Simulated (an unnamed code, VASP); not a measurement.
# AlCo: VASP beside the unnamed code

Wanted: the spread between two codes on one cell, functional and k mesh. The cell is taken from a series of runs on this material, whose earlier steps may have relaxed, scaled, displaced or heated it; both programs get it as it stands.

Main program and level: unnamed code; plane waves, with VASP 6.6.1 beside it; LDA.

### Step 1. Starting point

It takes space group Cmmm (No. 65, orthorhombic). The conventional cell has a = 3.948 Å, b = 3.990 Å, c = 2.782 Å, α = 90.00°, β = 90.00°, γ = 90.00°. Nearest to Al lie 8 Co at 2.42 to 2.43 Å. Co has 8 Al at 2.42 to 2.43 Å nearest. Farther neighbours are not listed.

Structure file:

```cif
data_structure
_symmetry_space_group_name_H-M 'P 1'
_symmetry_Int_Tables_number 1
_cell_length_a 2.8066
_cell_length_b 2.8066
_cell_length_c 2.7824
_cell_angle_alpha 90.000
_cell_angle_beta 90.000
_cell_angle_gamma 89.399
_cell_volume 21.92
loop_
_atom_site_label
_atom_site_type_symbol
_atom_site_fract_x
_atom_site_fract_y
_atom_site_fract_z
_atom_site_occupancy
Al1 Al 0.00000 0.00000 0.00000 1
Co2 Co 0.50000 0.50000 0.50000 1
```

### Step 2. VASP: zone-centre phonons, LDA

Second derivatives magnify differences that forces hide, and they need a tight electronic threshold.

Lines of VASP's logs that name or quote its potential files are left out.

INCAR

```
SYSTEM = AlCo
PREC = Accurate
ENCUT = 600
EDIFF = 1E-08
NELM = 120
ISMEAR = 1
SIGMA = 0.2
LREAL = .FALSE.
ALGO = Normal
GGA = CA
NBANDS = 12
LASPH = .TRUE.
LORBIT = 11
LWAVE = .FALSE.
LCHARG = .FALSE.
ISIF = 2
IBRION = 8
GGA_COMPAT = .FALSE.
KPAR = 2
```

POSCAR

```
AlCo
1.0
    2.8065484599      0.0147190936      0.0000000000
    0.0147190936      2.8065484599      0.0000000000
    0.0000000000      0.0000000000      2.7823850038
Al Co
1 1
Direct
    0.0000000000      0.0000000000      0.0000000000
    0.5000000000      0.5000000000      0.5000000000
```

KPOINTS

```
Automatic mesh
0
Gamma
16 16 16
0 0 0
```

The projector-augmented-wave data sets are Al and Co (LDA family, release 64).

On the command line:

```console
mpirun -np 2 vasp_std
```

Numbers of over 12 decimals in the logs are rounded to 6 here.

What it wrote:

```text
[banner, memory and clock lines left out]
running    2 mpi-ranks, on    1 nodes
 distrk:  each k-point on    1 cores,    2 groups
 distr:  one band on    1 cores,    1 groups

 POSCAR found type information on POSCAR AlCo
 POSCAR found :  2 types and       2 ions
 LDA part: xc-table for (Slater(with rela. corr.)+CA(PZ))
 , standard interpolation
 POSCAR, INCAR and KPOINTS ok, starting setup
 FFT: planning ... GRIDC
 FFT: planning ... GRID_SOFT
 FFT: planning ... GRID
 WAVECAR not read
 entering main loop
       N       E                     dE             d eps       ncg     rms          rms(c)
DAV:   1     0.394020216616E+02    0.39402E+02   -0.59255E+03 15960   0.121E+03
DAV:   2    -0.135848858020E+02   -0.52987E+02   -0.48818E+02 16144   0.194E+02
DAV:   3    -0.153417481365E+02   -0.17569E+01   -0.17402E+01 19096   0.418E+01
DAV:   4    -0.153673176786E+02   -0.25570E-01   -0.25560E-01 17580   0.449E+00
DAV:   5    -0.153680806402E+02   -0.76296E-03   -0.76294E-03 19324   0.858E-01    0.128E+01
DAV:   6    -0.176468753210E+02   -0.22788E+01   -0.56144E+01 17668   0.105E+02    0.165E+01
DAV:   7    -0.137624888978E+02    0.38844E+01   -0.26493E+01 17700   0.675E+01    0.200E+00
DAV:   8    -0.137211026708E+02    0.41386E-01   -0.18909E-01 17208   0.356E+00    0.113E+00
DAV:   9    -0.137068390497E+02    0.14264E-01   -0.20139E-02 21616   0.180E+00    0.300E-01
DAV:  10    -0.137063250070E+02    0.51404E-03   -0.40644E-04 17908   0.166E-01    0.137E-01
DAV:  11    -0.137063099924E+02    0.15015E-04   -0.13795E-05 20140   0.313E-02    0.876E-03
DAV:  12    -0.137063089340E+02    0.10585E-05   -0.11833E-06 19848   0.994E-03    0.653E-03
DAV:  13    -0.137063088869E+02    0.47038E-07   -0.14027E-07 18056   0.310E-03    0.133E-03
DAV:  14    -0.137063088859E+02    0.10591E-08   -0.54390E-09 10928   0.964E-04
   1 F= -.13706309E+02 E0= -.13706821E+02  d E =0.153682E-02
 Linear response reoptimize wavefunctions to high precision
DAV:   1    -0.137063088857E+02    0.17315E-09   -0.11522E-09 12360   0.298E-04
DAV:   2    -0.137063088857E+02   -0.76170E-11   -0.14102E-10  9116   0.150E-04
 Linear response DOF=           4
 Linear response progress:
  Degree of freedom:   1/  4
       N       E                     dE             d eps       ncg     rms          rms(c)
RMM:   1    -0.611058320271E-02   -0.61106E-02    0.15754E-03 62295   0.654E-01
RMM:   2    -0.578971696272E-02    0.32087E-03   -0.45130E-05 40977   0.234E-01    0.625E-02
RMM:   3    -0.576795694984E-02    0.21760E-04   -0.12591E-04 45476   0.884E-02    0.303E-02
RMM:   4    -0.584001668757E-02   -0.72060E-04   -0.48711E-05 45279   0.521E-02    0.591E-03
RMM:   5    -0.584512462035E-02   -0.51079E-05   -0.37323E-06 46873   0.131E-02    0.211E-03
RMM:   6    -0.584576192201E-02   -0.63730E-06   -0.15840E-07 47858   0.279E-03    0.656E-04
RMM:   7    -0.584587292072E-02   -0.11100E-06   -0.15125E-08 46231   0.105E-03    0.568E-04
RMM:   8    -0.584599018648E-02   -0.11727E-06    0.37388E-10 44974   0.497E-04    0.295E-04
RMM:   9    -0.584609640225E-02   -0.10622E-06   -0.30384E-09 50307   0.182E-04    0.124E-05
RMM:  10    -0.584608060170E-02    0.15801E-07    0.16376E-10 49827   0.566E-05    0.351E-05
RMM:  11    -0.584608083815E-02   -0.23645E-09   -0.16298E-10 49818   0.239E-05    0.371E-06
 first order change of Fermi-energy   0.34228E-04
 force on displaced ion       1 direction 1 :  -8.091   0.374   0.000
 Linear response progress:
  Degree of freedom:   2/  4
       N       E                     dE             d eps       ncg     rms          rms(c)
RMM:   1    -0.594387508308E-02   -0.59439E-02    0.98774E-04 34805   0.638E-01
RMM:   2    -0.563427934259E-02    0.30960E-03   -0.60977E-05 23133   0.225E-01    0.609E-02
RMM:   3    -0.561561533391E-02    0.18664E-04   -0.11467E-04 25459   0.844E-02    0.299E-02
RMM:   4    -0.568646627716E-02   -0.70851E-04   -0.46732E-05 25419   0.508E-02    0.577E-03
RMM:   5    -0.569106894943E-02   -0.46027E-05   -0.35447E-06 26218   0.127E-02    0.215E-03
RMM:   6    -0.569192847212E-02   -0.85952E-06   -0.13803E-07 25102   0.341E-03    0.982E-04
RMM:   7    -0.569201354343E-02   -0.85071E-07   -0.17212E-08 23927   0.183E-03    0.553E-04
RMM:   8    -0.569215057156E-02   -0.13703E-06   -0.32860E-09 28097   0.559E-04    0.273E-04
RMM:   9    -0.569228526729E-02   -0.13470E-06   -0.19635E-10 28162   0.165E-04    0.968E-06
RMM:  10    -0.569227515103E-02    0.10116E-07   -0.50997E-10 28158   0.482E-05    0.189E-05
RMM:  11    -0.569227637339E-02   -0.12224E-08   -0.44548E-10 28064   0.187E-05    0.155E-06
 first order change of Fermi-energy   0.80092E-04
 force on displaced ion       1 direction 3 :   0.000   0.000  -8.072
 Linear response progress:
  Degree of freedom:   3/  4
       N       E                     dE             d eps       ncg     rms          rms(c)
RMM:   1    -0.169649163684E+00   -0.16965E+00   -0.10535E-01 41799   0.262E+00
RMM:   2    -0.169345606210E+00    0.30356E-03   -0.28479E-03 42217   0.561E-01    0.164E-01
RMM:   3    -0.169292564885E+00    0.53041E-04   -0.20142E-04 44417   0.117E-01    0.976E-02
RMM:   4    -0.169650365344E+00   -0.35780E-03   -0.19005E-04 47388   0.102E-01    0.700E-03
RMM:   5    -0.169625844947E+00    0.24520E-04   -0.53768E-06 48878   0.229E-02    0.455E-03
RMM:   6    -0.169612927806E+00    0.12917E-04   -0.33904E-07 44143   0.691E-03    0.323E-03
RMM:   7    -0.169597933734E+00    0.14994E-04   -0.10670E-07 41925   0.456E-03    0.318E-04
RMM:   8    -0.169594816412E+00    0.31173E-05   -0.23134E-08 51246   0.114E-03    0.966E-05
RMM:   9    -0.169594379706E+00    0.43671E-06   -0.39781E-09 51273   0.319E-04    0.307E-05
RMM:  10    -0.169594456598E+00   -0.76891E-07   -0.25221E-09 53414   0.932E-05    0.144E-05
RMM:  11    -0.169594476134E+00   -0.19536E-07   -0.25516E-09 50762   0.471E-05    0.151E-06
RMM:  12    -0.169594478008E+00   -0.18732E-08   -0.25213E-09 54273   0.312E-05    0.112E-06
 first order change of Fermi-energy  -0.61095E-03
 force on displaced ion       2 direction 1 :  -8.092   0.378   0.000
 Linear response progress:
  Degree of freedom:   4/  4
       N       E                     dE             d eps       ncg     rms          rms(c)
RMM:   1    -0.169287390354E+00   -0.16929E+00   -0.10459E-01 23502   0.262E+00
RMM:   2    -0.169083863398E+00    0.20353E-03   -0.28451E-03 23620   0.558E-01    0.164E-01
RMM:   3    -0.169014971021E+00    0.68892E-04   -0.19771E-04 24903   0.117E-01    0.981E-02
RMM:   4    -0.169360581545E+00   -0.34561E-03   -0.20047E-04 26493   0.106E-01    0.737E-03
RMM:   5    -0.169338206449E+00    0.22375E-04   -0.58559E-06 27000   0.257E-02    0.625E-03
RMM:   6    -0.169329428327E+00    0.87781E-05   -0.59515E-07 23834   0.955E-03    0.390E-03
RMM:   7    -0.169303344347E+00    0.26084E-04   -0.11613E-07 26742   0.342E-03    0.162E-04
RMM:   8    -0.169301938011E+00    0.14063E-05   -0.88888E-09 28726   0.702E-04    0.688E-05
RMM:   9    -0.169302087699E+00   -0.14969E-06   -0.31604E-09 28849   0.201E-04    0.248E-05
RMM:  10    -0.169301954461E+00    0.13324E-06   -0.19366E-09 28412   0.884E-05    0.913E-06
RMM:  11    -0.169302007804E+00   -0.53344E-07   -0.22132E-09 28761   0.481E-05    0.272E-06
RMM:  12    -0.169301999513E+00    0.82913E-08   -0.21736E-09 29344   0.313E-05    0.143E-06
 first order change of Fermi-energy   0.27330E-02
 force on displaced ion       2 direction 3 :   0.000   0.000  -8.083
 Linear response finished
```

OUTCAR, selected parts (step 2):

```text
ion  position               nearest neighbor table
   1  0.000  0.000  0.000-   2 2.42   2 2.42   2 2.42   2 2.42   2 2.43   2 2.43   2 2.43   2 2.43

  LATTYP: Found a base centered orthorhombic cell.
 ALAT       =     3.9482429537
 B/A-ratio  =     1.0105444077
 C/A-ratio  =     0.7047147393

 Subroutine GETGRP returns: Found  8 space group operations
 (whereof  8 operations were pure point group operations)

The static configuration has the point symmetry D_2h.

 Found    657 irreducible k-points:

   k-points           NKPTS =    657   k-points in BZ     NKDIM =    657   number of bands    NBANDS=     12

   dimension x,y,z NGX =    24 NGY =   24 NGZ =   24
   dimension x,y,z NGXF=    48 NGYF=   48 NGZF=   48

   ENCUT  =  600.0 eV  44.10 Ry    6.64 a.u.   5.61  5.61  5.56*2*pi/ulx,y,z

   NELECT =      12.0000    total number of electrons

 k-points in reciprocal lattice and weights: Automatic mesh
   0.00000000  0.00000000  0.00000000       0.000
   0.06250000  0.00000000  0.00000000       0.001
   0.12500000  0.00000000  0.00000000       0.001
   0.18750000  0.00000000  0.00000000       0.001
   0.25000000  0.00000000  0.00000000       0.001
   0.31250000  0.00000000  0.00000000       0.001
   0.37500000  0.00000000  0.00000000       0.001
   0.43750000  0.00000000  0.00000000       0.001
   0.50000000  0.00000000  0.00000000       0.000
[...]
-0.43750000  0.43750000  0.50000000       0.000
   0.50000000  0.50000000  0.50000000       0.000

 average (electrostatic) potential at core
       1 -66.7131       2 -77.0282

  Total       -0.1778132     -0.1778132      0.0441906     -0.2233290      0.0000000      0.0000000
  in kB      -12.9994306    -12.9994306      3.2306542    -16.3269573      0.0000000      0.0000000
  external PRESSURE =      -7.5894024 kB  Pullay stress =       0.0000000 kB

  energy-cutoff  :      600.00
  volume of cell :       21.92
      direct lattice vectors                 reciprocal lattice vectors
     2.806548460  0.014719094  0.000000000     0.356319344 -0.001868736  0.000000000
     0.014719094  2.806548460  0.000000000    -0.001868736  0.356319344  0.000000000
     0.000000000  0.000000000  2.782385004     0.000000000  0.000000000  0.359403892

 POSITION                                       TOTAL-FORCE (eV/Angst)
 -----------------------------------------------------------------------------------
      0.00000      0.00000      0.00000        -0.000000      0.000000      0.000000
      1.41063      1.41063      1.39119         0.000000      0.000000      0.000000
 -----------------------------------------------------------------------------------
    total drift:                                0.000000     -0.000000     -0.000000

 Eigenvectors and eigenvalues of the dynamical matrix
 ----------------------------------------------------

   1 f  =   10.573562 THz    66.435651 2PiTHz  352.696073 cm-1    43.728720 meV
             X         Y         Z           dx          dy          dz
      0.000000  0.000000  0.000000     0.585588   -0.585588    0.000000
      1.410634  1.410634  1.391193    -0.396342    0.396342   -0.000000

   2 f  =   10.326563 THz    64.883708 2PiTHz  344.457057 cm-1    42.707213 meV
             X         Y         Z           dx          dy          dz
      0.000000  0.000000  0.000000    -0.000000    0.000000    0.828048
      1.410634  1.410634  1.391193     0.000000   -0.000000   -0.560657

   3 f  =   10.094241 THz    63.423984 2PiTHz  336.707623 cm-1    41.746406 meV
             X         Y         Z           dx          dy          dz
      0.000000  0.000000  0.000000     0.585682    0.585682   -0.000000
      1.410634  1.410634  1.391193    -0.396203   -0.396203    0.000000

   4 f/i=    0.001005 THz     0.006314 2PiTHz    0.033519 cm-1     0.004156 meV
             X         Y         Z           dx          dy          dz
      0.000000  0.000000  0.000000    -0.396203   -0.396203    0.000000
      1.410634  1.410634  1.391193    -0.585682   -0.585682    0.000000

   5 f/i=    0.001443 THz     0.009067 2PiTHz    0.048135 cm-1     0.005968 meV
             X         Y         Z           dx          dy          dz
      0.000000  0.000000  0.000000     0.396342   -0.396342    0.000000
      1.410634  1.410634  1.391193     0.585588   -0.585588    0.000000

   6 f/i=    0.003218 THz     0.020221 2PiTHz    0.107352 cm-1     0.013310 meV
             X         Y         Z           dx          dy          dz
      0.000000  0.000000  0.000000    -0.000000    0.000000    0.560657
      1.410634  1.410634  1.391193    -0.000000    0.000000    0.828048

 ELASTIC MODULI CONTR FROM IONIC RELAXATION (kBar)
 Direction    XX          YY          ZZ          XY          YZ          ZX
 --------------------------------------------------------------------------------
 XX           0.0000      0.0000      0.0000      0.0000      0.0000      0.0000
 YY           0.0000      0.0000      0.0000      0.0000      0.0000      0.0000
 ZZ           0.0000      0.0000      0.0000      0.0000      0.0000      0.0000
 XY           0.0000      0.0000      0.0000      0.0000      0.0000      0.0000
 YZ           0.0000      0.0000      0.0000      0.0000      0.0000      0.0000
 ZX           0.0000      0.0000      0.0000      0.0000      0.0000      0.0000
 --------------------------------------------------------------------------------
```

This run has no spin polarisation, so a moment on Co, if there is one, isn't seen.

[end of part 1 of 2]

[Lines on the potential files, build, host, timing and source positions are cut from VASP's logs without a mark.]

[Logs are printed without paths, hosts, clocks, repeated set-up lines and the standing remarks that a program may print on its own settings, such as how far it seeks lower states.]

[Hosts, paths, dates, database ids (printed as entryN), source tags and the programs' standing remarks are cut or masked in the printed files.]

[VASP runs that did not converge can be left out without a line of their own.]
